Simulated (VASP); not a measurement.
# YAu (Pm-3m) in VASP: a series of runs

YAu is run at these levels: PBEsol; tasks: single point.

Program: VASP 6.6.1. These are calculated values, not measurements. Logs are shortened: lines on timing, memory, paths and dates and some standing lists are left out, and cuts for length are marked.

### Step 1. The cell of the first run

The structure is cubic, space group Pm-3m (No. 221). The conventional cell has a = 3.651 Å, b = 3.651 Å, c = 3.651 Å, α = 90.00°, β = 90.00°, γ = 90.00°. Within 4.2 Å of Y (site symmetry m-3m) lie 8 Au at 3.16 Å and 6 Y at 3.65 Å. Au (site symmetry m-3m) has 8 Y at 3.16 Å and 6 Au at 3.65 Å within 4.2 Å.

### Step 2. Single point, PBEsol

Contents of INCAR:

```
SYSTEM = YAu
  ALGO = Normal
  EDIFF = 1E-6
  ENCUT = 520
  GGA = PS
  ISIF = 2
  ISMEAR = 1
  LASPH = .TRUE.
  LCHARG = .FALSE.
  LREAL = .FALSE.
  LWAVE = .FALSE.
  NBANDS = 18
  NELM = 80
  PREC = Accurate
  SIGMA = 0.1
```

Contents of KPOINTS:

```
k-points
0
G
  8 8 8
  0 0 0
```

Contents of POSCAR:

```
YAu
1.0
    3.6514826365      0.0000000000      0.0000000000
    0.0000000000      3.6514826365      0.0000000000
    0.0000000000      0.0000000000      3.6514826365
Y Au
1 1
Direct
    0.5000000000      0.5000000000      0.5000000000
    0.0000000000      0.0000000000      0.0000000000
```

Potentials or basis: VASP PAW PBE potentials, release 64 (Y_sv, Au).

On the command line:

```console
$ cat potpaw_PBE.64/Y_sv/POTCAR potpaw_PBE.64/Au/POTCAR > POTCAR
$ mpirun -np 1 vasp_std > vasp.out
```

OUTCAR:

```text
SYSTEM = YAu
   EDIFF = 1E-6
   ENCUT = 520
   GGA = PS
   ISIF = 2
   ISMEAR = 1
   LASPH = .TRUE.
   LREAL = .FALSE.
   NELM = 80
   PREC = Accurate

 ion  position               nearest neighbor table
   1  0.500  0.500  0.500-   2 3.16   2 3.16   2 3.16   2 3.16   2 3.16   2 3.16   2 3.16   2 3.16

   2  0.000  0.000  0.000-   1 3.16   1 3.16   1 3.16   1 3.16   1 3.16   1 3.16   1 3.16   1 3.16

  LATTYP: Found a simple cubic cell.
 ALAT       =     3.6514826365

  Lattice vectors:

 A1 = (   3.6514826365,   0.0000000000,   0.0000000000)
 A2 = (   0.0000000000,   3.6514826365,   0.0000000000)
 A3 = (   0.0000000000,   0.0000000000,   3.6514826365)

Analysis of symmetry for initial positions (statically):
=====================================================================
 Subroutine PRICEL returns:
 Original cell was already a primitive cell.

 Routine SETGRP: Setting up the symmetry group for a
 simple cubic supercell.

 Subroutine GETGRP returns: Found 48 space group operations
 (whereof 48 operations were pure point group operations)
 out of a pool of 48 trial point group operations.

The static configuration has the point symmetry O_h .

Analysis of symmetry for dynamics (positions and initial velocities):
=====================================================================
 Subroutine PRICEL returns:
 Original cell was already a primitive cell.

 Routine SETGRP: Setting up the symmetry group for a
 simple cubic supercell.

 Subroutine GETGRP returns: Found 48 space group operations
 (whereof 48 operations were pure point group operations)
 out of a pool of 48 trial point group operations.

The dynamic configuration has the point symmetry O_h .

 Subroutine INISYM returns: Found 48 space group operations
 (whereof 48 operations are pure point group operations),
 and found     1 'primitive' translations

----------------------------------------------------------------------------------------

                                     Primitive cell

  volume of cell :      48.6864

  direct lattice vectors                    reciprocal lattice vectors
     3.651482636  0.000000000  0.000000000     0.273861360  0.000000000  0.000000000
     0.000000000  3.651482636  0.000000000     0.000000000  0.273861360  0.000000000
     0.000000000  0.000000000  3.651482636     0.000000000  0.000000000  0.273861360

  length of vectors
     3.651482636  3.651482636  3.651482636     0.273861360  0.273861360  0.273861360

  position of ions in fractional coordinates (direct lattice)
     0.500000000  0.500000000  0.500000000
     0.000000000  0.000000000  0.000000000

  ion indices of the primitive-cell ions
   primitive index   ion index
                 1           1
                 2           2

----------------------------------------------------------------------------------------

 KPOINTS: k-points

Automatic generation of k-mesh.
 Grid dimensions read from file:
 generate k-points for:    8    8    8

 Generating k-lattice:

  Cartesian coordinates                     Fractional coordinates (reciprocal lattice)
     0.034232670  0.000000000  0.000000000     0.125000000  0.000000000  0.000000000
     0.000000000  0.034232670  0.000000000     0.000000000  0.125000000  0.000000000
     0.000000000  0.000000000  0.034232670     0.000000000  0.000000000  0.125000000

  Length of vectors
     0.034232670  0.034232670  0.034232670

  Shift w.r.t. Gamma in fractional coordinates (k-lattice)
     0.000000000  0.000000000  0.000000000

 Subroutine IBZKPT returns following result:
 ===========================================

 Found     35 irreducible k-points:

 Following reciprocal coordinates:
            Coordinates               Weight
  0.000000  0.000000  0.000000      1.000000
  0.125000  0.000000  0.000000      6.000000
  0.250000  0.000000  0.000000      6.000000
  0.375000  0.000000  0.000000      6.000000
  0.500000  0.000000  0.000000      3.000000
  0.125000  0.125000  0.000000     12.000000
[... 16 lines left out ...]
  0.375000  0.375000  0.125000     24.000000
  0.500000  0.375000  0.125000     24.000000
 [... further k-points ...]
   k-points           NKPTS =     35   k-points in BZ     NKDIM =     35   number of bands    NBANDS=     18
   number of dos      NEDOS =    301   number of ions     NIONS =      2
   total plane-waves  NPLWV =  21952
   dimension x,y,z NGX =    28 NGY =   28 NGZ =   28
   dimension x,y,z NGXF=    56 NGYF=   56 NGZF=   56
   ions per type =               1   1
   NGX,Y,Z   is equivalent  to a cutoff of  12.75, 12.75, 12.75 a.u.
   NGXF,Y,Z  is equivalent  to a cutoff of  25.50, 25.50, 25.50 a.u.
 SYSTEM =  YAu
   PREC   = accura    normal or accurate (medium, high low for compatibility)
   ISTART =      0    job   : 0-new  1-cont  2-samecut
   ICHARG =      2    charge: 1-file 2-atom 10-const
   ISPIN  =      1    spin polarized calculation?
   LNONCOLLINEAR =      F non collinear calculations
   LSORBIT =      F    spin-orbit coupling
   LASPH  =      T    aspherical Exc in radial PAW
   ENCUT  =  520.0 eV  38.22 Ry    6.18 a.u.   6.79  6.79  6.79*2*pi/ulx,y,z
   NELM   =     80;   NELMIN=  2; NELMDL= -5     # of ELM steps
   EDIFF  = 0.1E-05   stopping-criterion for ELM
   LREAL  =      F    real-space projection
[... 7 lines left out ...]
   TEBEG  =    0.0;   TEEND  =   0.0 temperature during run
   PSTRESS=    0.0 pullay stress
   NELECT =      22.0000    total number of electrons
   NUPDOWN=      -1.0000    fix difference up-down
   EMIN   =  10.00;   EMAX   =-10.00  energy-range for DOS
   EFERMI =   0.00;   METHOD = LEGACY
   ISMEAR =     1;   SIGMA  =   0.10  broadening in eV -4-tet -1-fermi 0-gaus
   EFERMI_NEDOS =   21; number of points for ismear=-14 and -15
   IALGO  =     38    algorithm
   IMIX   =      4    mixing-type and parameters
     AMIX     =   0.40;   BMIX     =  1.00
     AMIX_MAG =   1.60;   BMIX_MAG =  1.00
  volume/ion in A,a.u.               =      24.34       164.28
  Fermi-wavevector in a.u.,A,eV,Ry     =   1.256261  2.373989 21.472596  1.578191
  Thomas-Fermi vector in A             =   2.389977
   LORBIT       =      0    0 simple, 1 ext, 2 COOP (PROOUT), +10 PAW based schemes
   GGA     = PS    functional components
   LHFCALC =     F    Hartree Fock is set to
   AEXX    =    0.0000 exact exchange contribution
   IVDW    =     0    specifies the selected vdW correction
   LEPSILON=     F    determine dielectric tensor
   LRPA    =     F    only Hartree local field effects (RPA)
 non-spin polarized calculation
 Methfessel and Paxton  Order N= 1 SIGMA  =   0.10
  energy-cutoff  :      520.00
  volume of cell :       48.69
 maximum number of plane-waves:      1357
 NGX is ok and might be reduce to    28
   NGX = 13   NGY = 13   NGZ = 13

 number of electron      21.9999999 magnetization

 Free energy of the ion-electron system (eV)
  ---------------------------------------------------
  ext. energy  EPLUGINS =         0.00000000
  ---------------------------------------------------
  free energy    TOTEN  =       -12.38966249 eV

  energy without entropy =      -12.38778093  energy(sigma->0) =      -12.38903530

 E-fermi :   5.6428     XC(G=0): -10.8406

 val. band max:        5.5994955996   @ k =   0.5000   0.0000   0.0000
 cond. band min:       5.6476952255   @ k =   0.2500   0.0000   0.0000
 fundamental gap:      0.0481996259
 Fermi energy:         5.6428225921

 k-point     1 :       0.0000    0.0000    0.0000
  band No.  band energies     occupation
      1     -37.6329      2.00000
      2     -17.4987      2.00000
      3     -17.4987      2.00000
      4     -17.4987      2.00000
      5      -1.7197      2.00000
      6       0.2315      2.00000
[... 10 lines left out ...]
     17      10.8844      0.00000
     18      10.8844      0.00000

 k-point     2 :       0.1250    0.0000    0.0000
  band No.  band energies     occupation
      1     -37.6303      2.00000
      2     -17.5403      2.00000
      3     -17.4959      2.00000
      4     -17.4959      2.00000
      5      -1.4841      2.00000
      6       0.2832      2.00000
[... 10 lines left out ...]
     17      12.0127      0.00000
     18      12.0127      0.00000

 k-point     3 :       0.2500    0.0000    0.0000
  band No.  band energies     occupation
      1     -37.6239      2.00000
      2     -17.6393      2.00000
      3     -17.4893      2.00000
      4     -17.4893      2.00000
      5      -0.8334      2.00000
      6       0.4151      2.00000
[... 10 lines left out ...]
     17      13.7603      0.00000
     18      13.7603      0.00000

 k-point     4 :       0.3750    0.0000    0.0000
  band No.  band energies     occupation
      1     -37.6174      2.00000
      2     -17.7360      2.00000
      3     -17.4827      2.00000
      4     -17.4827      2.00000
      5      -0.0433      2.00000
      6       0.5586      2.00000
[... 10 lines left out ...]
     17      15.6875      0.00000
     18      15.6878      0.00000

 k-point     5 :       0.5000    0.0000    0.0000
  band No.  band energies     occupation
      1     -37.6148      2.00000
      2     -17.7754      2.00000
      3     -17.4800      2.00000
      4     -17.4800      2.00000
      5       0.2815      2.00000
      6       0.6221      2.00000
[... 10 lines left out ...]
     17      15.1860      0.00000
     18      16.0552      0.00000

 k-point     6 :       0.1250    0.1250    0.0000
  band No.  band energies     occupation
      1     -37.6277      2.00000
      2     -17.5409      2.00000
      3     -17.5329      2.00000
      4     -17.4930      2.00000
      5      -1.2619      2.00000
      6       0.3575      2.00000
[... 10 lines left out ...]
     17      11.2794      0.00000
     18      12.6546      0.00000

 k-point     7 :       0.2500    0.1250    0.0000
  band No.  band energies     occupation
      1     -37.6213      2.00000
      2     -17.6346      2.00000
      3     -17.5283      2.00000
      4     -17.4859      2.00000
      5      -0.6610      2.00000
      6       0.4850      2.00000
[... 10 lines left out ...]
     17      12.5448      0.00000
     18      14.0436      0.00000

 k-point     8 :       0.3750    0.1250    0.0000
  band No.  band energies     occupation
      1     -37.6150      2.00000
      2     -17.7296      2.00000
      3     -17.5203      2.00000
      4     -17.4789      2.00000
      5       0.0315      2.00000
      6       0.6246      2.00000
[... 10 lines left out ...]
     17      13.8296      0.00000
     18      15.7335      0.00000
[... 229 lines left out ...]
     17      13.7617      0.00000
     18      15.1270      0.00000

 k-point    20 :       0.2500    0.2500    0.1250
  band No.  band energies     occupation
      1     -37.6127      2.00000
      2     -17.6245      2.00000
      3     -17.6112      2.00000
      4     -17.5160      2.00000
      5      -0.0503      2.00000
      6       0.6912      2.00000
[... 10 lines left out ...]
     17      11.4598      0.00000
     18      13.9677      0.00000

 k-point    21 :       0.3750    0.2500    0.1250
  band No.  band energies     occupation
      1     -37.6065      2.00000
      2     -17.7090      2.00000
      3     -17.6059      2.00000
      4     -17.5072      2.00000
      5       0.2783      2.00000
      6       0.6274      2.00000
[... 10 lines left out ...]
     17      12.0000      0.00000
     18      14.7384      0.00000

 k-point    22 :       0.5000    0.2500    0.1250
  band No.  band energies     occupation
      1     -37.6040      2.00000
      2     -17.7459      2.00000
      3     -17.6013      2.00000
      4     -17.5036      2.00000
      5       0.4209      2.00000
      6       0.5135      2.00000
[... 10 lines left out ...]
     17      12.3028      0.00000
     18      14.0070      0.00000

 k-point    23 :       0.3750    0.3750    0.1250
  band No.  band energies     occupation
      1     -37.6006      2.00000
      2     -17.6972      2.00000
      3     -17.6908      2.00000
      4     -17.4979      2.00000
      5       0.2746      2.00000
      6       0.4287      2.00000
[... 10 lines left out ...]
     17      11.3094      0.00000
     18      13.5484      0.00000

 k-point    24 :       0.5000    0.3750    0.1250
  band No.  band energies     occupation
      1     -37.5981      2.00000
      2     -17.7299      2.00000
      3     -17.6879      2.00000
      4     -17.4941      2.00000
      5       0.2972      2.00000
      6       0.3094      2.00000
[... 10 lines left out ...]
     17      11.1772      0.00000
     18      13.0805      0.00000

 [... further k-points ...]

------------------------ aborting loop because EDIFF is reached ----------------------------------------

  FORCE on cell =-STRESS in cart. coord.  units (eV):
  Direction    XX          YY          ZZ          XY          YZ          ZX
  --------------------------------------------------------------------------------------
  -------------------------------------------------------------------------------------
  Total       -2.1201359     -2.1201359     -2.1201359      0.0000000      0.0000000      0.0000000
  in kB      -69.7696545    -69.7696545    -69.7696545      0.0000000      0.0000000      0.0000000
  external PRESSURE =     -69.7696545 kB  Pullay stress =       0.0000000 kB

 VOLUME and BASIS-vectors are now :
 -----------------------------------------------------------------------------
  energy-cutoff  :      520.00
  volume of cell :       48.69
      direct lattice vectors                 reciprocal lattice vectors
     3.651482636  0.000000000  0.000000000     0.273861360  0.000000000  0.000000000
     0.000000000  3.651482636  0.000000000     0.000000000  0.273861360  0.000000000
     0.000000000  0.000000000  3.651482636     0.000000000  0.000000000  0.273861360

 POSITION                                       TOTAL-FORCE (eV/Angst)
 -----------------------------------------------------------------------------------
      1.82574      1.82574      1.82574         0.000000      0.000000      0.000000
      0.00000      0.00000      0.00000         0.000000      0.000000      0.000000
 -----------------------------------------------------------------------------------
    total drift:                                0.000000      0.000000      0.000000

  FREE ENERGIE OF THE ION-ELECTRON SYSTEM (eV)
  ---------------------------------------------------
  free  energy   TOTEN  =       -12.3896624910 eV

  energy  without entropy=      -12.3877809299  energy(sigma->0) =      -12.38903530
```

Wall time 44 s (1 thread of Intel Xeon 8259CL, shared host); peak memory 0.19 GiB.

Results:

```yaml
Free_energy: -12.3897 eV
Pressure: -7.0 GPa
Band_gap_on_the_k_mesh: zero (bands 11 and 12 overlap by 2.39 eV)
```

Levels at points of the mesh, in eV from the Fermi level:
| k point | band 7 | band 8 | band 9 | band 10 | band 11 | band 12 | band 13 | band 14 | band 15 | band 16 |
| --- | --- | --- | --- | --- | --- | --- | --- | --- | --- | --- |
| (0.00, 0.00, 0.00) | -5.41 | -4.35 | -4.35 | -4.35 | 0.71 | 0.71 | 4.00 | 4.00 | 4.00 | 5.24 |
| (0.50, 0.00, 0.00) | -4.51 | -4.51 | -4.21 | -3.33 | -3.07 | -0.04 | 1.22 | 1.22 | 3.56 | 4.88 |
| (0.50, 0.50, 0.00) | -4.83 | -4.83 | -3.74 | -2.84 | 0.03 | 0.03 | 1.14 | 3.32 | 3.32 | 4.77 |
| (0.50, 0.50, 0.50) | -4.91 | -3.71 | -3.71 | -1.68 | -1.68 | -1.68 | -0.31 | 4.90 | 4.90 | 6.29 |

Caveat: the cell stands under tension; the PAW data sets were made with another functional, which shifts forces and pressure a little; spin-orbit coupling is left out, which moves the levels of the heavy elements.

### Step 3. Single point, PBEsol

This run uses another cell than the first one, of 25.24 Å³/atom.

Contents of INCAR:

```
  PREC = Accurate
  ENCUT = 520
  EDIFF = 1E-7
  ISMEAR = 1
  SIGMA = 0.1
  LREAL = False
  LASPH = True
  NELM = 100
  ALGO = Normal
  ISIF = 2
  LWAVE = False
  LCHARG = False
  GGA = PS
  NBANDS = 18
```

Contents of KPOINTS:

```
Automatic mesh
0
Gamma
  8 8 8
```

Contents of POSCAR:

```
YAu
1.0
    3.6960173017      0.0000000000      0.0000000000
    0.0000000000      3.6960173017      0.0000000000
    0.0000000000      0.0000000000      3.6960173017
Y Au
1 1
Direct
    0.5000000000      0.5000000000      0.5000000000
    0.0000000000      0.0000000000      0.0000000000
```

Potentials or basis: VASP PAW PBE potentials, release 64 (Y_sv, Au).

On the command line:

```console
$ cat potpaw_PBE.64/Y_sv/POTCAR potpaw_PBE.64/Au/POTCAR > POTCAR
$ mpirun -np 1 vasp_std > vasp.out
```

It took 42 s on 1 thread of Intel Xeon 8259CL, shared host; peak memory 0.19 GiB.

Results (log left out):

```
Free energy            : -12.2996 eV
Pressure               : -9.0 GPa
Band gap on the k mesh : zero (bands 11 and 12 overlap by 2.25 eV)
```

Levels at points of the mesh, in eV from the Fermi level:
```
           k point  band 7  band 8  band 9  band 10  band 11  band 12  band 13  band 14  band 15  band 16
(0.00, 0.00, 0.00)   -5.22   -4.24   -4.24    -4.24     0.69     0.69     3.84     3.84     3.84     5.12
(0.50, 0.00, 0.00)   -4.39   -4.39   -4.11    -3.23    -3.03     0.01     1.22     1.22     3.44     4.68
(0.50, 0.50, 0.00)   -4.68   -4.68   -3.66    -2.79     0.02     0.02     1.08     3.19     3.19     4.58
(0.50, 0.50, 0.50)   -4.77   -3.63   -3.63    -1.56    -1.56    -1.56    -0.36     4.70     4.70     6.05
```

Caveat: the cell stands under tension; the PAW data sets were made with another functional, which shifts forces and pressure a little; spin-orbit coupling is left out, which moves the levels of the heavy elements.
